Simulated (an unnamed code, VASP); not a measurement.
# Cu2O (Cuprite): VASP beside the unnamed code

Wanted: the spread between two codes on one cell, functional and k mesh. The cell comes out of the VASP series on this material, whose earlier steps may have relaxed, scaled or displaced it; both programs get it as it stands.

Calculated with the unnamed code; plane waves, with VASP 6.6.1 beside it; relaxation of cell and atoms at PBE and zone-centre phonons at PBE.

## (1) Starting point

Symmetry: Pn-3m, No. 224, cubic system. Conventional cell: a = 4.308 Å, b = 4.308 Å, c = 4.308 Å, α = 90.00°, β = 90.00°, γ = 90.00°. Nearest to Cu lie 2 O at 1.87 Å. Nearest to O lie 4 Cu at 1.87 Å. Farther neighbours and most contacts between anions are not listed.

## (2) VASP: relaxation of cell and atoms, PBE

The relaxed volume is the usual yardstick between codes: its relative difference is about their pressure difference at one cell divided by the bulk modulus.

Lines of VASP's logs that name or quote its potential files are left out.

Input file INCAR:

```
SYSTEM = Cu2O
PREC = Accurate
ENCUT = 520
EDIFF = 1E-06
NELM = 100
ISMEAR = 0
SIGMA = 0.05
LREAL = .FALSE.
ALGO = Normal
GGA = PE
NBANDS = 34
LASPH = .TRUE.
LORBIT = 11
LWAVE = .FALSE.
LCHARG = .FALSE.
KPAR = 4
IBRION = 2
NSW = 60
ISIF = 3
EDIFFG = -0.01
```

Input file POSCAR:

```
Cu2O
1.0
    4.3078385414      0.0000000000      0.0000000000
    0.0000000000      4.3078385414      0.0000000000
    0.0000000000      0.0000000000      4.3078385414
Cu O
4 2
Direct
    0.2500000000      0.2500000000      0.2500000000
    0.2500000000      0.7500000000      0.7500000000
    0.7500000000      0.7500000000      0.2500000000
    0.7500000000      0.2500000000      0.7500000000
    0.0000000000      0.0000000000      0.0000000000
    0.5000000000      0.5000000000      0.5000000000
```

Input file KPOINTS:

```
Automatic mesh
0
Gamma
5 5 5
0 0 0
```

Potentials, in the order of the species: Cu and O (PBE family, release 64).

The run is started by

```sh
mpirun -np 4 vasp_std
```

Numbers of over 12 decimals in the logs are rounded to 6 here.

Output:

```text
[banner, memory and clock lines left out]
running    4 mpi-ranks, on    1 nodes
 distrk:  each k-point on    1 cores,    4 groups
 distr:  one band on    1 cores,    1 groups

 POSCAR found type information on POSCAR CuO
 POSCAR found :  2 types and       6 ions
 LDA part: xc-table for (Slater+PW92), standard interpolation
 POSCAR, INCAR and KPOINTS ok, starting setup
 FFT: planning ... GRIDC
 FFT: planning ... GRID_SOFT
 FFT: planning ... GRID
 WAVECAR not read
 entering main loop
       N       E                     dE             d eps       ncg     rms          rms(c)
DAV:   1     0.519993164075E+03    0.51999E+03   -0.25539E+04   688   0.256E+03
DAV:   2     0.549251443228E+02   -0.46507E+03   -0.45077E+03   684   0.463E+02
DAV:   3    -0.279195623688E+02   -0.82845E+02   -0.79545E+02   952   0.219E+02
DAV:   4    -0.332818608314E+02   -0.53623E+01   -0.52905E+01  1032   0.619E+01
DAV:   5    -0.333368087798E+02   -0.54948E-01   -0.54882E-01   936   0.811E+00    0.183E+01
DAV:   6    -0.305536911002E+02    0.27831E+01   -0.61379E+01   896   0.144E+02    0.126E+01
DAV:   7    -0.272104019447E+02    0.33433E+01   -0.15036E+01   890   0.942E+01    0.325E+00
DAV:   8    -0.273175890585E+02   -0.10719E+00   -0.19191E+00   850   0.830E+00    0.160E+00
DAV:   9    -0.272946922624E+02    0.22897E-01   -0.11311E-01   928   0.446E+00    0.672E-01
DAV:  10    -0.272879512352E+02    0.67410E-02   -0.46022E-02   966   0.343E+00    0.294E-01
DAV:  11    -0.272868154425E+02    0.11358E-02   -0.87484E-03  1122   0.108E+00    0.882E-02
DAV:  12    -0.272866789286E+02    0.13651E-03   -0.11144E-03   944   0.335E-01    0.217E-02
DAV:  13    -0.272866911550E+02   -0.12226E-04   -0.14439E-04   930   0.159E-01    0.822E-03
DAV:  14    -0.272866902717E+02    0.88324E-06   -0.10309E-05   786   0.686E-02    0.264E-03
DAV:  15    -0.272866901918E+02    0.79925E-07   -0.13036E-06   432   0.200E-02
   1 F= -.27286690E+02 E0= -.27286690E+02  d E =-.272867E+02
 curvature:   0.00 expect dE= 0.000E+00 dE for cont linesearch  0.000E+00
 trial: gam= 0.00000 g(F)=  0.397E-56 g(S)=  0.964E-05 ort = 0.000E+00 (trialstep = 0.100E+01)
 search vector abs. value=  0.964E-05
 reached required accuracy - stopping structural energy minimisation
```

Hardware: 4 MPI ranks of Intel Xeon 6975P-C (Granite Rapids), shared host.

Parts of OUTCAR (step 2):

```text
ion  position               nearest neighbor table
   1  0.250  0.250  0.250-   5 1.87   6 1.87
   2  0.250  0.750  0.750-   5 1.87   6 1.87
   3  0.750  0.750  0.250-   5 1.87   6 1.87
   4  0.750  0.250  0.750-   5 1.87   6 1.87
   5  0.000  0.000  0.000-   1 1.87   2 1.87   3 1.87   4 1.87
   6  0.500  0.500  0.500-   1 1.87   2 1.87   3 1.87   4 1.87

  LATTYP: Found a simple cubic cell.
 ALAT       =     4.3078385414

 Subroutine GETGRP returns: Found 48 space group operations
 (whereof 24 operations were pure point group operations)

The static configuration has the point symmetry T_d .
 The point group associated with its full space group is O_h .

 Found     10 irreducible k-points:

   k-points           NKPTS =     10   k-points in BZ     NKDIM =     10   number of bands    NBANDS=     34

   dimension x,y,z NGX =    32 NGY =   32 NGZ =   32
   dimension x,y,z NGXF=    64 NGYF=   64 NGZF=   64

   ENCUT  =  520.0 eV  38.22 Ry    6.18 a.u.   8.01  8.01  8.01*2*pi/ulx,y,z

   NELECT =      56.0000    total number of electrons

 k-points in reciprocal lattice and weights: Automatic mesh
   0.00000000  0.00000000  0.00000000       0.008
   0.20000000  0.00000000  0.00000000       0.048
   0.40000000  0.00000000  0.00000000       0.048
   0.20000000  0.20000000  0.00000000       0.096
   0.40000000  0.20000000  0.00000000       0.192
   0.40000000  0.40000000  0.00000000       0.096
   0.20000000  0.20000000  0.20000000       0.064
   0.40000000  0.20000000  0.20000000       0.192
   0.40000000  0.40000000  0.20000000       0.192
   0.40000000  0.40000000  0.40000000       0.064

 average (electrostatic) potential at core
       1 -66.3125       2 -66.3125       3 -66.3125       4 -66.3125       5 -72.2049
       6 -72.2049

 E-fermi :   4.6309

 k-point     1 :       0.0000    0.0000    0.0000
  band No.  band energies     occupation
    ...
     24       2.9074      2.00000
     25       2.9074      2.00000
     26       4.4049      2.00000
     27       4.4049      2.00000
     28       4.4049      2.00000
     29       4.8711      0.00000
     30       5.7691      0.00000
     31       5.7691      0.00000
     32      12.1532      0.00000
     33      12.1532      0.00000
    ...

 k-point     2 :       0.2000    0.0000    0.0000
  band No.  band energies     occupation
    ...
     24       2.8873      2.00000
     25       2.8873      2.00000
     26       3.4169      2.00000
     27       4.3130      2.00000
     28       4.3130      2.00000
     29       5.2140      0.00000
     30       6.3505      0.00000
     31       6.7811      0.00000
     32      11.6428      0.00000
     33      11.9801      0.00000
    ...

 k-point     3 :       0.4000    0.0000    0.0000
  band No.  band energies     occupation
    ...
     24       2.8064      2.00000
     25       3.1820      2.00000
     26       3.1820      2.00000
     27       4.0916      2.00000
     28       4.0916      2.00000
     29       6.0953      0.00000
     30       6.9959      0.00000
     31       7.7560      0.00000
     32       9.6728      0.00000
     33      11.7032      0.00000
    ...

  Total       -0.0199920     -0.0199920     -0.0199920     -0.0000000     -0.0000000     -0.0000000
  in kB       -0.4006725     -0.4006725     -0.4006725     -0.0000000     -0.0000000     -0.0000000
  external PRESSURE =      -0.4006725 kB  Pullay stress =       0.0000000 kB

  energy-cutoff  :      520.00
  volume of cell :       79.94
      direct lattice vectors                 reciprocal lattice vectors
     4.307838541  0.000000000  0.000000000     0.232134977  0.000000000  0.000000000
     0.000000000  4.307838541  0.000000000     0.000000000  0.232134977  0.000000000
     0.000000000  0.000000000  4.307838541     0.000000000  0.000000000  0.232134977

 POSITION                                       TOTAL-FORCE (eV/Angst)
 -----------------------------------------------------------------------------------
      1.07696      1.07696      1.07696        -0.000000     -0.000000      0.000000
      1.07696      3.23088      3.23088        -0.000000      0.000000      0.000000
      3.23088      3.23088      1.07696         0.000000      0.000000     -0.000000
      3.23088      1.07696      3.23088         0.000000      0.000000      0.000000
      0.00000      0.00000      0.00000        -0.000000      0.000000     -0.000000
      2.15392      2.15392      2.15392        -0.000000      0.000000     -0.000000
 -----------------------------------------------------------------------------------
    total drift:                               -0.000000      0.000000      0.000000

  FREE ENERGIE OF THE ION-ELECTRON SYSTEM (eV)
  ---------------------------------------------------
  free  energy   TOTEN  =       -27.2866901918 eV

  energy  without entropy=      -27.2866901918  energy(sigma->0) =      -27.28669019

 reached required accuracy - stopping structural energy minimisation

 total charge
# of ion       s       p       d       tot
------------------------------------------
    1        0.414   0.305   9.224   9.943
    2        0.414   0.305   9.224   9.943
    3        0.414   0.305   9.224   9.943
    4        0.414   0.305   9.224   9.943
    5        1.544   3.466   0.000   5.010
    6        1.544   3.466   0.000   5.010
--------------------------------------------------
tot          4.744   8.152  36.897  49.793

[... 3 further parts left out ...]
```

This run has no spin polarisation, although Cu can carry a moment.

## (3) the unnamed code: relaxation of cell and atoms, PBE

The unnamed code runs on its default PAW (the set named soft_2) files.

The same cell, functional, mesh and smearing now go to the unnamed code, which takes its cutoff from its data sets.

Input file input.yaml:

```yaml
crystal:
  lattice:
    - [4.3078385414, 0.0, 0.0]
    - [0.0, 4.3078385414, 0.0]
    - [0.0, 0.0, 4.3078385414]
  atoms:
    - { symbol: Cu, position: [0.25, 0.25, 0.25] }
    - { symbol: Cu, position: [0.25, 0.75, 0.75] }
    - { symbol: Cu, position: [0.75, 0.75, 0.25] }
    - { symbol: Cu, position: [0.75, 0.25, 0.75] }
    - { symbol: O, position: [0.0, 0.0, 0.0] }
    - { symbol: O, position: [0.5, 0.5, 0.5] }
hamiltonian:
  xc: pbe
  pseudopotentials: { kind: paw }
kpoints:
  mp_grid: { grid: [5, 5, 5] }
scf:
  occupations: { method: gaussian, width: 0.05 }
relax:
  f_tol: 0.01
  max_steps: 60
  cell: { stress_tol: 0.05 }
output:
  forces: true
  stress: true
```

The run is started by

```sh
dft run input.yaml --threads 4 --pin off --max-ram 9216MiB --backend cpu --events-out ev --progress --plain --runs-dir out
```

Output:

```text
Engine: dft, aarch64-unknown-linux-gnu
Pseudopotentials: kind: paw
Pseudopotential: Cu, paw, valence charge 19, recommended cutoff 420 eV (normal), Cu.paw
Pseudopotential: O, paw, valence charge 6, recommended cutoff 420 eV (normal), O.paw
Functional definition: PBE
  parameter kappa = 0.804
  parameter beta = 0.066725
  exchange = pbe_x(kappa = kappa, mu = beta*pi^2/3)
  correlation = pbe_c(beta = beta)
Crystal: 6 atoms, lattice volume = 79.943 Å³
Basis set: ecut = 420 eV, 1551 PW (Γ), exchange–correlation on 60×60×60 points (8 copies of the dense FFT grid, shifted against one another)
Bands: 53, of which v1, the nominal top of the filled ones, is band 44 counted from 1 (43 counted from 0)
Symmetry: 48 space group operations
Space group: Pn-3m (ITA 224), of the structure as read, at distance tolerance 4.3e-5 Å
k-points: 10 of 125
Non-local potential: Cu, projectors of the file, l = 0: 3, l = 1: 2, l = 2: 3, l = 3: 1
Non-local potential: O, projectors of the file, l = 0: 2, l = 1: 2, l = 2: 1
PAW form: soft (Blöchl's): semilocal exchange-correlation on the pseudo side does not see the compensation charge
PAW one-centre angular grid: Cu, 590 points (default); XC on 64 Gauss nodes
PAW one-centre angular grid: O, 110 points (default); XC on 64 Gauss nodes
Initial density: superposition of atomic densities (neutral atoms: chi_scale 0, normalization atom), corrected by the library's trained network
Initial wavefunctions: pseudopotential atomic-orbital guess
Functional: x = pbe(κ = 0.804, μ = 0.219515), c = pbe(β = 0.066725)
SCF iter   1: F=—  HF=-27632.987078 eV  |F-HF|=—  |Δ(HF+E_count)|=         —  Δρ=1.60e-3  dr2=9.05e-4  ethr=1.77e-3  ⟨swp⟩=6.1  Hψ=1940  notcnv=0  defer=3
preconditioner: auto → Resta (q_TF=auto, 2.772 Å⁻¹)  ε∞=11.1  [insulator: Δε(μ)=0.464 eV  Ē_g=9.785 eV  σ=0.050 eV  W_gap=1.00  n_scr=26 (ndim 8)  ℏωp=31.1 eV  f_vac=0.024  D(μ)=0.00/eV (n_scr^D=0)  ε∞_Penn≈11.1]
SCF iter   2: F=—  HF=-27632.987593 eV  |F-HF|=—  |Δ(HF+E_count)|=   5.15e-4  Δρ=6.52e-4  dr2=1.63e-4  ethr=1.03e-6  ⟨swp⟩=2.9  Hψ=1035  notcnv=0  defer=6
SCF iter   3: F=—  HF=-27632.987776 eV  |F-HF|=—  |Δ(HF+E_count)|=   1.83e-4  Δρ=7.60e-4  dr2=2.59e-4  ethr=1.86e-7  ⟨swp⟩=2.0  Hψ=936  notcnv=0  defer=6
SCF iter   4: F=—  HF=-27632.987798 eV  |F-HF|=—  |Δ(HF+E_count)|=   2.16e-5  Δρ=1.34e-4  dr2=1.03e-5  ethr=1.86e-7  ⟨swp⟩=2.0  Hψ=701  notcnv=0  defer=6
SCF iter   5: F=—  HF=-27632.987639 eV  |F-HF|=—  |Δ(HF+E_count)|=   1.59e-4  Δρ=1.01e-4  dr2=7.47e-6  ethr=1.17e-8  ⟨swp⟩=2.0  Hψ=776  notcnv=0  defer=6
SCF iter   6: F=—  HF=-27632.987638 eV  |F-HF|=—  |Δ(HF+E_count)|=   1.31e-6  Δρ=3.65e-5  dr2=7.90e-7  ethr=8.48e-9  ⟨swp⟩=2.0  Hψ=717  notcnv=0  defer=6
SCF iter   7: F=—  HF=-27632.987637 eV  |F-HF|=—  |Δ(HF+E_count)|=   4.20e-8  Δρ=1.69e-5  dr2=1.11e-7  ethr=8.98e-10  ⟨swp⟩=2.1  Hψ=720  notcnv=0  defer=6
SCF iter   8: F=-27632.987638 eV  HF=-27632.987638 eV  |F-HF|=9.80e-9  |Δ(HF+E_count)|=   8.37e-8  Δρ=8.93e-6  dr2=3.33e-8  ethr=1.14e-10  ⟨swp⟩=3.6  Hψ=1522  notcnv=0
SCF 1 converged in 8 iterations: F = -27632.987638 eV  dr2 = 3.33e-8
  greatest PAW one-centre occupation: 1.000 electrons in one spin orbital (limit 2), on the Cu atom at site 3 (counted from 0), in its partial waves of l = 0
relax step   1: F+E_penalty+E_count = -27632.98763753 eV  Δ(F+E_penalty+E_count) = +0.000e0 eV  max|allowed force component| = 4.240e-18 eV/Å  Δτ_max = 0.0000 Å  P = -0.693 GPa  Ω = 79.943 Å³  (8 SCF iters, dr2 threshold 1.00e-7 eV, accepted)
[...]
relax step   2: F+E_penalty+E_count = -27632.98896978 eV  Δ(F+E_penalty+E_count) = -1.332e-3 eV  max|allowed force component| = 2.005e-17 eV/Å  Δτ_max = 0.0000 Å  P = -0.367 GPa  Ω = 79.711 Å³  energy of the carried Pulay correction = +5.662e-4 eV  (4 SCF iters, dr2 threshold 6.00e-7 eV, accepted)
[...]
relax step   3: F+E_penalty+E_count = -27632.98989954 eV  Δ(F+E_penalty+E_count) = -9.298e-4 eV  max|allowed force component| = 1.079e-17 eV/Å  Δτ_max = 0.0000 Å  P = +0.006 GPa  Ω = 79.452 Å³  energy of the carried Pulay correction = +1.203e-3 eV  (6 SCF iters, dr2 threshold 3.38e-7 eV, accepted)
[...]
relax step   4: F+E_penalty+E_count = -27632.98900376 eV  Δ(F+E_penalty+E_count) = +8.958e-4 eV  max|allowed force component| = 8.095e-18 eV/Å  Δτ_max = 0.0000 Å  P = -0.017 GPa  Ω = 79.452 Å³  stress off target by 1.73e-2 GPa  SCF on the basis re-selected at this cell (its energy is not comparable with the rows above)  (7 SCF iters)
basis re-selected at this cell: Δ(F+E_penalty+E_count) = +8.958e-4 eV, ΔP = -0.023 GPa vs the last step (what re-selecting the basis moved, of the pressure what is left beyond the Pulay correction that the steps carried, after the strain that the cell walked since its last selection, with what the two solves' SCF thresholds leave and, on support functions, any second-order correction that the steps lacked; it is no m [...]
SCF converged after 7 iterations
Free energy (F): -27632.989004 eV
Harris-Foulkes:  -27632.989004 eV  (|F-HF|=1.46e-11)
Internal energy: -27632.989004 eV  (E = F + TS)
E sigma→0 (E₀):  -27632.989004 eV
Fermi energy:    10.768848 eV
--- Per-component energies (eV) ---
  E_band       = -1862.369247
  E_kinetic    = 1543.065349
  E_local      = -19930.048779  (includes V_loc(G=0)·N_el)
  E_nonlocal   = 1677.350131
  E_hartree    = 8696.398840
  E_xc         = -497.781071
  E_vxc        = -639.803145  (∫ρ·V_xc dr)
  E_paw        = -6982.856263  (= ΣΔE_a)
  E_vpaw       = -1905.736560  (= ΣTr[D̂ρ^β])
  E_aug_tail   = 0.005540  (compensation charges beyond the density's cutoff)
  E_ewald      = -12139.122751
  E_smearing   = -0.000000  (= −TS)
  E_closure    = -0.000000  (closes the sum)
  Σ components = -27632.989004   (vs F -27632.989004, Δ=0.00e0)
--- Forces (eV/Å), atoms counted from 1 ---
  atom   1  Cu    -0.00000000     0.00000000    -0.00000000
  atom   2  Cu     0.00000000     0.00000000    -0.00000000
  atom   3  Cu     0.00000000     0.00000000     0.00000000
  atom   4  Cu    -0.00000000     0.00000000    -0.00000000
  atom   5  O     -0.00000000    -0.00000000     0.00000000
  atom   6  O      0.00000000     0.00000000    -0.00000000
  max |Σ_I F_I| component: 2.31e-18 eV/Å
--- Stress (GPa, compression-positive) ---
       -0.017268       0.000000      -0.000000
        0.000000      -0.017268       0.000000
       -0.000000       0.000000      -0.017268
  P = ⅓ Tr σ = -0.0173 GPa (-0.173 kbar)
--- Relaxed structure (3 steps of the walk, 3 accepted, 1 SCFs on fresh bases) ---
  F+E_penalty+E_count = -27632.98900376 eV   max|allowed force component| = 8.095e-18 eV/Å   (the final SCF, on the basis selected at the relaxed cell)
  cell:  # Å, volume = 79.4516 Å³
    - [4.299001, 0, 0]
    - [0, 4.299001, 0]
    - [0, 0, 4.299001]
  atoms:
    - { symbol: Cu, position: [0.250000, 0.250000, 0.250000] }
    - { symbol: Cu, position: [0.250000, 0.75, 0.75] }
    - { symbol: Cu, position: [0.75, 0.75, 0.250000] }
    - { symbol: Cu, position: [0.75, 0.250000, 0.75] }
    - { symbol: O, position: [0, 0, 0] }
    - { symbol: O, position: [0.500000, 0.500000, 0.500000] }
```

Wall time 2.9 s (4 threads of Arm Neoverse V1, shared host); peak memory 0.4 GiB.

## (4) Comparison

Known differences besides the PAW data sets themselves: both relaxations stop at a tolerance, which leaves soft axes loose, and VASP keeps its plane-wave basis; the data sets hold 88 valence electrons in the unnamed code (default PAW (the set named soft_2) files) and 56 in VASP; the cutoff is 420 eV in the unnamed code and 520 eV in VASP; the unnamed code adds a Pulay correction to the stress that steers its cell, VASP none. Total energies have different zeros and are not compared.

Compared:

```csv
quantity,unnamed code,VASP,difference
volume (Å³),79.45,79.94,-0.61 %
"edge a after relaxation, in the typed setting (Å)",4.299,4.308,-0.20 %
```

The walks stopped with -0.02 GPa left in the unnamed code and -0.04 GPa in VASP; each walk ends within a tolerance, so the volume difference is uncertain by about these residues over the bulk modulus, most in soft cells.

(Part 1 of 2 ends here.)

[Lines on the potential files, build, host, timing and source positions are cut from VASP's logs without a mark.]

[Logs are printed without paths, hosts, clocks, repeated set-up lines and the standing remarks that a program may print on its own settings, such as how far it seeks lower states.]

[Hosts, paths, dates, database ids (printed as entryN), source tags and the programs' standing remarks are cut or masked in the printed files.]
